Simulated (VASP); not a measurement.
# Pt: relaxation of the cell

Pt, Fm-3m (no. 225), 1 atom in the cell. LDA; PAW potentials Pt (LDA set).

## Input

INCAR.step1:
```
SYSTEM = Pt
PREC = Accurate ; ENCUT = 410
EDIFF = 1E-8 ; ISMEAR = 1
SIGMA = 0.2 ; LREAL = .FALSE.
LASPH = .TRUE. ; ALGO = Normal
NELM = 120 ; LWAVE = .FALSE.
LCHARG = .FALSE. ; GGA = CA
IBRION = 2 ; ISIF = 3
NSW = 60 ; EDIFFG = -0.005
KPAR = 4
```

INCAR.step2, as INCAR.step1 but for:
```
- EDIFFG = -0.005
+ EDIFFG = -0.001
```

KPOINTS:
```
k-points
0
Gamma
  18 18 18
```

POSCAR.step1:
```
Pt
1.0
    0.0000000000      1.9609000000      1.9609000000
    1.9609000000      0.0000000000      1.9609000000
    1.9609000000      1.9609000000      0.0000000000
Pt
1
Direct
    0.0000000000      0.0000000000      0.0000000000
```

Commands (each step's output is kept before the next begins):
```
cat potpaw_LDA.64/Pt/POTCAR > POTCAR
cp INCAR.step1 INCAR
cp POSCAR.step1 POSCAR
mpirun -np 4 vasp_std > vasp.out
cp CONTCAR POSCAR
cp INCAR.step2 INCAR
mpirun -np 4 vasp_std > vasp.out
```

## Result

- Volume (A^3): 14.796
- Pressure left (GPa): 0.00
- Ionic steps: 7
- SCF steps in all: 55

Ionic steps:

| Step | Energy (eV) | Volume (A^3/atom) | Pressure (GPa) | SCF steps |
|---|---|---|---|---|
| 1 | -7.49833 | 15.0798 | -5.53 | 12 |
| 2 | -7.45348 | 13.9718 | 20.54 | 9 |
| 3 | -7.50330 | 14.8038 | -0.14 | 7 |
| 4 | -7.50331 | 14.7978 | -0.01 | 5 |
| 5 | -7.50320 | 14.7978 | -0.03 | 12 |
| 6 | -7.50320 | 14.7910 | 0.11 | 5 |
| 7 | -7.50320 | 14.7961 | 0.00 | 5 |

The volume after each pass is 14.7978, 14.7961 A^3/atom.

VASP 6.6.1 took 16 s on 4 cores (Intel Xeon Platinum 8488C (Sapphire Rapids)), a shared host.
